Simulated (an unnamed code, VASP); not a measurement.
# Cross-check of MgF2 (Sellaite) between VASP and the unnamed code, part 2 of 3

Aim: how closely do two programs agree when they are given the same cell, functional and k mesh? The cell is taken from a series of runs on this material, whose earlier steps may have relaxed, scaled, displaced or heated it; both programs get it as it stands.

VASP 6.6.1 and the unnamed code.

So far: The starting structure; VASP: dielectric response, r2SCAN.

**3. The unnamed code: dielectric response, r2SCAN**

Level of this step: the unnamed code beside VASP: Kohn-Sham DFT, plane waves, r2SCAN (unnamed code).

The unnamed code runs on its default PAW (the set named soft_2) files.

The same cell, functional and mesh now go to the unnamed code, which takes its cutoff from its data sets.

Input file input.yaml:

```yaml
crystal:
  lattice:
    - [4.625, 0.0, 0.0]
    - [0.0, 4.625, 0.0]
    - [0.0, 0.0, 3.052]
  atoms:
    - { symbol: Mg, position: [0.0, 0.0, 0.0] }
    - { symbol: Mg, position: [0.5, 0.5, 0.5] }
    - { symbol: F, position: [0.303, 0.303, 0.0] }
    - { symbol: F, position: [0.197, 0.803, 0.5] }
    - { symbol: F, position: [0.697, 0.697, 0.0] }
    - { symbol: F, position: [0.803, 0.197, 0.5] }
kpoints:
  mp_grid: { grid: [5, 5, 7] }
scf:
  occupations: { method: fixed }
hamiltonian:
  xc: r2scan
  pseudopotentials: { kind: paw }
dielectric: {}
```

Run with:

```
$ dft run input.yaml --threads 4 --pin off --max-ram 8192MiB --backend cpu --events-out ev --progress --plain --runs-dir out
```

Numbers of over 12 decimals in the logs are rounded to 6 here.

The program printed:

```text
Engine: dft, x86_64-unknown-linux-gnu
Pseudopotentials: kind: paw
Pseudopotential: Mg, paw, valence charge 10, recommended cutoff 500 eV (meta_gga), Mg.paw
Pseudopotential: F, paw, valence charge 7, recommended cutoff 500 eV (meta_gga), F.paw
Functional definition: r2SCAN
  parameter k0 = 0.174
  parameter k1 = 0.065
  parameter a1 = 4.9479
  exchange = r2scan_x(k0 = k0, k1 = k1, a1 = a1)
  correlation = r2scan_c
Crystal: 6 atoms, lattice volume = 65.284 Å³
Basis set: ecut = 500 eV, 1679 PW (Γ), exchange–correlation on 144×144×96 points (64 copies of the dense FFT grid, shifted against one another)
Bands: 30, of which v1, the nominal top of the filled ones, is band 24 counted from 1 (23 counted from 0)
Symmetry: 16 space group operations
k-points: 54 of 175 (irreducible under 2 space group operations, time reversal used)
Non-local potential: Mg, projectors of the file, l = 0: 3, l = 1: 2, l = 2: 1
Non-local potential: F, projectors of the file, l = 0: 2, l = 1: 2, l = 2: 1
PAW form: soft (Blöchl's): semilocal exchange-correlation on the pseudo side does not see the compensation charge
PAW frozen core: Mg, regenerated for the run's functional (the file was generated under x = pbe(κ = 0.804, μ = 0.219515), c = pbe(β = 0.066725))
PAW frozen core: F, regenerated for the run's functional (the file was generated under x = pbe(κ = 0.804, μ = 0.219515), c = pbe(β = 0.066725))
PAW one-centre angular grid: Mg, 302 points (default); XC on 224 Gauss nodes
PAW one-centre angular grid: F, 302 points (default); XC on 160 Gauss nodes
Initial density: superposition of atomic densities (neutral atoms: chi_scale 0, normalization atom), corrected by the library's trained network
Initial wavefunctions: pseudopotential atomic-orbital guess
Functional: x = r2scan, c = r2scan; τ floored in thin density (d = 2e-4 eV/Å³)
SCF iter   1: F=—  HF=-7103.123113 eV  |F-HF|=—  |Δ(HF+E_count)|=         —  Δρ=8.84e-3  dr2=3.25e-2  dr2_τ=1.43e-1  ethr=1.77e-3  ⟨swp⟩=5.0  Hψ=6540  notcnv=0  defer=206
preconditioner: auto → Resta (q_TF=auto, 2.592 Å⁻¹)  ε∞=2.5  [insulator: Δε(μ)=8.206 eV  Ē_g=21.302 eV  n_scr=18 (ndim 8)  ℏωp=26.0 eV  f_vac=0.092  ε∞_Penn≈2.5]
SCF iter   2: F=—  HF=-7103.246497 eV  |F-HF|=—  |Δ(HF+E_count)|=   1.23e-1  Δρ=4.04e-3  dr2=4.43e-3  dr2_τ=8.34e-4  ethr=6.77e-5  ⟨swp⟩=3.0  Hψ=3510  notcnv=0  defer=213
SCF iter   3: F=—  HF=-7103.246712 eV  |F-HF|=—  |Δ(HF+E_count)|=   2.15e-4  Δρ=1.18e-3  dr2=5.77e-4  dr2_τ=7.20e-5  ethr=9.23e-6  ⟨swp⟩=3.0  Hψ=2200  notcnv=0  defer=213
SCF iter   4: F=—  HF=-7103.246655 eV  |F-HF|=—  |Δ(HF+E_count)|=   5.72e-5  Δρ=3.20e-4  dr2=2.40e-5  dr2_τ=5.06e-6  ethr=1.20e-6  ⟨swp⟩=2.1  Hψ=2347  notcnv=0  defer=213
SCF iter   5: F=—  HF=-7103.246657 eV  |F-HF|=—  |Δ(HF+E_count)|=   2.49e-6  Δρ=5.34e-5  dr2=8.41e-7  dr2_τ=3.26e-7  ethr=5.00e-8  ⟨swp⟩=2.0  Hψ=2268  notcnv=0  defer=88
SCF iter   6: F=—  HF=-7103.246656 eV  |F-HF|=—  |Δ(HF+E_count)|=   1.15e-6  Δρ=7.26e-6  dr2=9.86e-9  dr2_τ=5.36e-9  ethr=1.75e-9  ⟨swp⟩=2.0  Hψ=2613  notcnv=0  defer=88
SCF iter   7: F=—  HF=-7103.246656 eV  |F-HF|=—  |Δ(HF+E_count)|=   1.91e-8  Δρ=1.24e-6  dr2=6.05e-10  dr2_τ=8.80e-11  ethr=2.05e-11  ⟨swp⟩=2.0  Hψ=2828  notcnv=0  defer=88
SCF iter   8: F=-7103.246656 eV  HF=-7103.246656 eV  |F-HF|=0.00e0  |Δ(HF+E_count)|=  7.43e-10  Δρ=1.29e-7  dr2=8.40e-12  dr2_τ=7.94e-13  ethr=1.00e-12  ⟨swp⟩=8.4  Hψ=6722  notcnv=0
SCF 1 converged in 8 iterations: F = -7103.246656 eV  dr2 = 8.40e-12
  greatest PAW one-centre occupation: 1.000 electrons in one spin orbital (limit 2), on the Mg atom at site 1 (counted from 0), in its partial waves of l = 0
NSCF: frozen V_eff on 7 k-points
DFPT response loops at Γ: preconditioner auto → none (the input reference at scf.mixing.eps_inf says where Resta's filter doesn't serve); β = 0.50; Broyden in place of MSR1
SCF converged after 8 iterations
Free energy (F): -7103.246656 eV
Harris-Foulkes:  -7103.246656 eV  (|F-HF|=0.00e0)
Internal energy: -7103.246656 eV  (E = F + TS)
E sigma→0 (E₀):  -7103.246656 eV
Fermi energy:    1.776204 eV
--- Per-component energies (eV) ---
  E_band       = -877.344896
  E_kinetic    = 992.584317
  E_local      = -5317.290820  (includes V_loc(G=0)·N_el)
  E_nonlocal   = 481.986505
  E_hartree    = 1920.203260
  E_xc         = -375.287047
  E_vxc        = -549.795047  (∫ρ·V_xc dr)
  E_paw        = -1405.704318  (= ΣΔE_a)
  E_vpaw       = -365.280755  (= ΣTr[D̂ρ^β])
  E_aug_tail   = 0.004252  (compensation charges beyond the density's cutoff)
  E_vtau       = 40.040214  (kinetic-family band-sum trace: ∫τ·v_τ [+ j·A + Jᵃ·Aᵃ] dr)
  E_ewald      = -3399.564823
  E_core_change = -0.177982  (= ΣΔE_core)
  E_smearing   = -0.000000  (= −TS)
  E_closure    = 0.000000  (closes the sum)
  Σ components = -7103.246656   (vs F -7103.246656, Δ=0.00e0)
--- Band table (eV; the first three rows and the last of 54) ---
  k-point 0: bands = [... 20 lower, 1.0642, 1.4618, 1.4618, 1.7762, 9.8220, 15.0687, 15.0687, 16.6075, ... 2 higher]
  k-point 1: bands = [... 20 lower, 0.7060, 1.3933, 1.3933, 1.6764, 10.4204, 15.5339, 15.5339, 16.8603, ... 2 higher]
  k-point 2: bands = [... 20 lower, 0.1708, 1.2035, 1.2035, 1.3775, 11.8879, 16.6411, 16.6411, 16.7800, ... 2 higher]
  k-point 53: bands = [... 20 lower, 0.7504, 0.9887, 1.0847, 1.2431, 13.2298, 14.3911, 14.5874, 15.5883, ... 2 higher]
--- Dielectric response (ions clamped): 2 representative field directions + reference, on 54 of 175 k-points (Σ response iterations 13) ---
  k mesh reduced under 2 symmetry operations, with k and −k counted as one. Each operation leaves every solved perturbation unchanged. A smaller set is not considered because the run solves the response to a homogeneous field
  ε∞ (high-frequency dielectric tensor):
        1.939094     0.000000     0.000000
        0.000000     1.939094     0.000000
        0.000000     0.000000     1.974408
  Born effective charges Z* (e; rows j = field, columns β = displacement):
    site 0:
         1.97747    0.04134    0.00000
         0.04134    1.97747    0.00000
         0.00000    0.00000    2.07153
    site 1:
         1.97747   -0.04134    0.00000
        -0.04134    1.97747    0.00000
         0.00000    0.00000    2.07153
    site 2:
        -0.98873   -0.20281    0.00000
        -0.20281   -0.98873    0.00000
         0.00000    0.00000   -1.03576
    site 3:
        -0.98873    0.20281    0.00000
         0.20281   -0.98873    0.00000
         0.00000    0.00000   -1.03576
    site 4:
        -0.98873   -0.20281    0.00000
        -0.20281   -0.98873    0.00000
         0.00000    0.00000   -1.03576
    site 5:
        -0.98873    0.20281    0.00000
         0.20281   -0.98873    0.00000
         0.00000    0.00000   -1.03576
  Z* charge neutrality: 7.196e-5 e pre-enforcement
  k-mesh period / interband length: 21.4 Å / 0.82 Å = 25.95 at k = (0.0000, 0.0000, 0.0000), direct gap 8.046 eV — 14 or more, which is no proof of convergence
```

The job ended after 14 s (4 threads of Intel Xeon Platinum 8559C (Emerald Rapids), shared host; peak memory 1.1 GiB).

**4. Comparison**

Known differences besides the potentials themselves: VASP keeps PBE cores, the unnamed code makes them for the functional; fixed occupations in the unnamed code, narrow Gaussian smearing in VASP; the data sets hold 48 valence electrons in the unnamed code (default PAW (the set named soft_2) files) and 32 in VASP; the cutoff is 500 eV in the unnamed code and 520 eV in VASP. Total energies have different zeros and are not compared.

The two programs side by side:

| quantity | unnamed code | VASP | difference |
| --- | --- | --- | --- |
| ε∞ xx | 1.94 | 1.90 | +2.13 % |
| ε∞ yy | 1.94 | 1.90 | +2.13 % |
| ε∞ zz | 1.97 | 1.93 | +2.34 % |

**5. VASP: dielectric response, PBE**

The response to a field tests empty states and converges slowly with the mesh.

Input file INCAR:

```
SYSTEM = MgF2
PREC = Accurate
ENCUT = 520
EDIFF = 1E-08
NELM = 100
ISMEAR = 0
SIGMA = 0.01
LREAL = .FALSE.
ALGO = Normal
GGA = PE
NBANDS = 22
LORBIT = 11
LWAVE = .FALSE.
LCHARG = .FALSE.
KPAR = 2
ISIF = 2
LEPSILON = .TRUE.
```

Input file POSCAR:

```
MgF2
1.0
    4.6250000000      0.0000000000      0.0000000000
    0.0000000000      4.6250000000      0.0000000000
    0.0000000000      0.0000000000      3.0520000000
Mg F
2 4
Direct
    0.0000000000      0.0000000000      0.0000000000
    0.5000000000      0.5000000000      0.5000000000
    0.3030000000      0.3030000000      0.0000000000
    0.1970000000      0.8030000000      0.5000000000
    0.6970000000      0.6970000000      0.0000000000
    0.8030000000      0.1970000000      0.5000000000
```

Input file KPOINTS:

```
Automatic mesh
0
Gamma
5 5 7
0 0 0
```

The projector-augmented-wave data sets are Mg and F (PBE family, release 64).

Run with:

```
$ mpirun -np 2 vasp_std
```

The program printed:

```text
[banner, memory and clock lines left out]
running    2 mpi-ranks, on    1 nodes
[...]
LDA part: xc-table for (Slater+PW92), standard interpolation
 POSCAR, INCAR and KPOINTS ok, starting setup
[...]
entering main loop
       N       E                     dE             d eps       ncg     rms          rms(c)
DAV:   1     0.184820497959E+03    0.18482E+03   -0.17893E+04  1104   0.135E+03
DAV:   2    -0.253497178515E+02   -0.21017E+03   -0.20423E+03  1352   0.317E+02
DAV:   3    -0.340459821909E+02   -0.86963E+01   -0.86759E+01  1314   0.643E+01
DAV:   4    -0.340968289689E+02   -0.50847E-01   -0.50843E-01  1170   0.565E+00
[...]
DAV:  12    -0.315103249862E+02   -0.62990E-06   -0.27413E-06  1194   0.137E-02    0.298E-03
DAV:  13    -0.315103248405E+02    0.14571E-06   -0.79768E-07  1290   0.710E-03    0.620E-04
DAV:  14    -0.315103248432E+02   -0.26980E-08   -0.27501E-08  1044   0.136E-03
   1 F= -.31510325E+02 E0= -.31510325E+02  d E =-.787894E-16
 Linear response reoptimize wavefunctions to high precision
[...]
change of polarisation eV/A/(eV/A) component  2 :    -0.004     0.348    -0.019
 dielectric tensor                  component  2 :    -0.011     1.964    -0.052
 Linear response to external field, progress :
  Direction:   3
       N       E                     dE             d eps       ncg     rms          rms(c)
RMM:   1    -0.187967877393E+00   -0.18797E+00   -0.33976E-01  1914   0.215E+00
RMM:   2    -0.186590038488E+00    0.13778E-02   -0.24594E-03  1733   0.319E-01    0.677E-01
RMM:   3    -0.184315330426E+00    0.22747E-02   -0.25403E-03  1585   0.390E-01    0.405E-01
RMM:   4    -0.196368461261E+00   -0.12053E-01   -0.51402E-03  1599   0.560E-01    0.439E-02
RMM:   5    -0.198071470479E+00   -0.17030E-02   -0.74601E-05  1696   0.755E-02    0.583E-03
RMM:   6    -0.198153747416E+00   -0.82277E-04   -0.15256E-06  1727   0.928E-03    0.246E-03
RMM:   7    -0.198234010317E+00   -0.80263E-04   -0.30643E-07  1788   0.456E-03    0.289E-04
RMM:   8    -0.198234617894E+00   -0.60758E-06   -0.18659E-09  1648   0.433E-04    0.111E-04
RMM:   9    -0.198236012594E+00   -0.13947E-05   -0.14550E-09  1526   0.252E-04    0.792E-06
 change of polarisation eV/A/(eV/A) component  3 :    -0.022    -0.015     0.360
 dielectric tensor                  component  3 :    -0.062    -0.041     1.997
 Born effective charges drift removed
```

OUTCAR, selected parts (step 5):

```text
  Total        1.4686336      1.4686336      1.5653591     -0.0000000      0.0000000      0.0000000
  in kB       36.0425933     36.0425933     38.4163909     -0.0000000      0.0000000      0.0000000
  external PRESSURE =      36.8338592 kB  Pullay stress =       0.0000000 kB

 POSITION                                       TOTAL-FORCE (eV/Angst)
 -----------------------------------------------------------------------------------
      0.00000      0.00000      0.00000         0.000000     -0.000000      0.000000
      2.31250      2.31250      1.52600         0.000000     -0.000000      0.000000
      1.40137      1.40137      0.00000        -0.015338     -0.015338     -0.000000
      0.91113      3.71387      1.52600         0.015338     -0.015338      0.000000
      3.22363      3.22363      0.00000         0.015338      0.015338      0.000000
      3.71387      0.91113      1.52600        -0.015338      0.015338      0.000000
 -----------------------------------------------------------------------------------
    total drift:                                0.000000     -0.000000     -0.000000

 MACROSCOPIC STATIC DIELECTRIC TENSOR (including local field effects in DFT)
 ------------------------------------------------------
           1.964214    -0.000000     0.000000
          -0.000000     1.964214     0.000000
           0.000000     0.000000     1.997362
 ------------------------------------------------------

[... 2 parts as in an earlier step ...]
```

The gap is read on the k-mesh alone, so it is an upper bound where the band edges lie off the mesh.

**6. The unnamed code: dielectric response, PBE**

The same cell, functional and mesh now go to the unnamed code, which takes its cutoff from its data sets.

The cell is taken from a series of runs on this material, whose earlier steps may have relaxed, scaled, displaced or heated it; both programs get it as it stands.

input.yaml: that of step 3 with these lines changed.

```diff
@@ -17,3 +17,3 @@
 hamiltonian:
-  xc: r2scan
+  xc: pbe
   pseudopotentials: { kind: paw }
```

Run with:

```
$ dft run input.yaml --threads 4 --pin off --max-ram 8192MiB --backend cpu --events-out ev --progress --plain --runs-dir out
```

The program printed:

```text
[...]
Crystal: 6 atoms, lattice volume = 65.284 Å³
Basis set: ecut = 420 eV, 1259 PW (Γ), exchange–correlation on 64×64×48 points (8 copies of the dense FFT grid, shifted against one another)
Bands: 30, of which v1, the nominal top of the filled ones, is band 24 counted from 1 (23 counted from 0)
Symmetry: 16 space group operations
k-points: 54 of 175 (irreducible under 2 space group operations, time reversal used)
[...]
0.04412    1.98083    0.00000
         0.00000    0.00000    2.07538
    site 1:
         1.98083   -0.04412    0.00000
        -0.04412    1.98083    0.00000
[...]
site 2:
[...]
site 3:
[...]
site 4:
[...]
0.00000    0.00000   -1.03769
    site 5:
        -0.99041    0.21056    0.00000
         0.21056   -0.99041    0.00000
         0.00000    0.00000   -1.03769
  Z* charge neutrality: 3.490e-5 e pre-enforcement
[...]
[key lines of the parts left out:]
SCF converged after 8 iterations
Free energy (F): -7091.070032 eV
Fermi energy:    2.439493 eV
```

Elapsed: 6.2 s, on 4 threads of Intel Xeon Platinum 8559C (Emerald Rapids), shared host; peak memory 0.65 GiB.

**7. Side by side**

What differs besides the data sets and the points named for the pairs above, as far as they apply: the cutoff is 420 eV in the unnamed code and 520 eV in VASP; VASP leaves aspherical gradient terms in its spheres out (LASPH is not set), the unnamed code keeps them. Total energies have different zeros and are not compared.

The two programs side by side:

| quantity | unnamed code | VASP | difference |
| --- | --- | --- | --- |
| ε∞ xx | 2.00 | 1.96 | +2.07 % |
| ε∞ yy | 2.00 | 1.96 | +2.07 % |
| ε∞ zz | 2.04 | 2.00 | +2.27 % |

**8. Further runs**

Further runs change the set-up of one program: the unnamed code's method, potentials or start, or VASP's data sets, cutoff or form of LDA. The table gives the unnamed code less VASP for each quantity, since a change that brings one quantity closer may part another.

| run | ε∞ xx (%) | ε∞ yy (%) | ε∞ zz (%) |
| --- | --- | --- | --- |
| as above | 2.1 | 2.1 | 2.3 |
| VASP with the data sets Mg_sv_GW and F_GW and a cutoff of 790 eV | 0.10 | 0.10 | 0.055 |
| VASP with the data sets Mg and F_h and a cutoff of 1240 eV | 1.6 | 1.6 | 1.8 |

(Continued in part 3 of 3.)

[Lines on the potential files, build, host, timing and source positions are cut from VASP's logs without a mark.]

[Logs are printed without paths, hosts, clocks, repeated set-up lines and the standing remarks that a program may print on its own settings, such as how far it seeks lower states.]

[Hosts, paths, dates, database ids (printed as entryN), source tags and the programs' standing remarks are cut or masked in the printed files.]
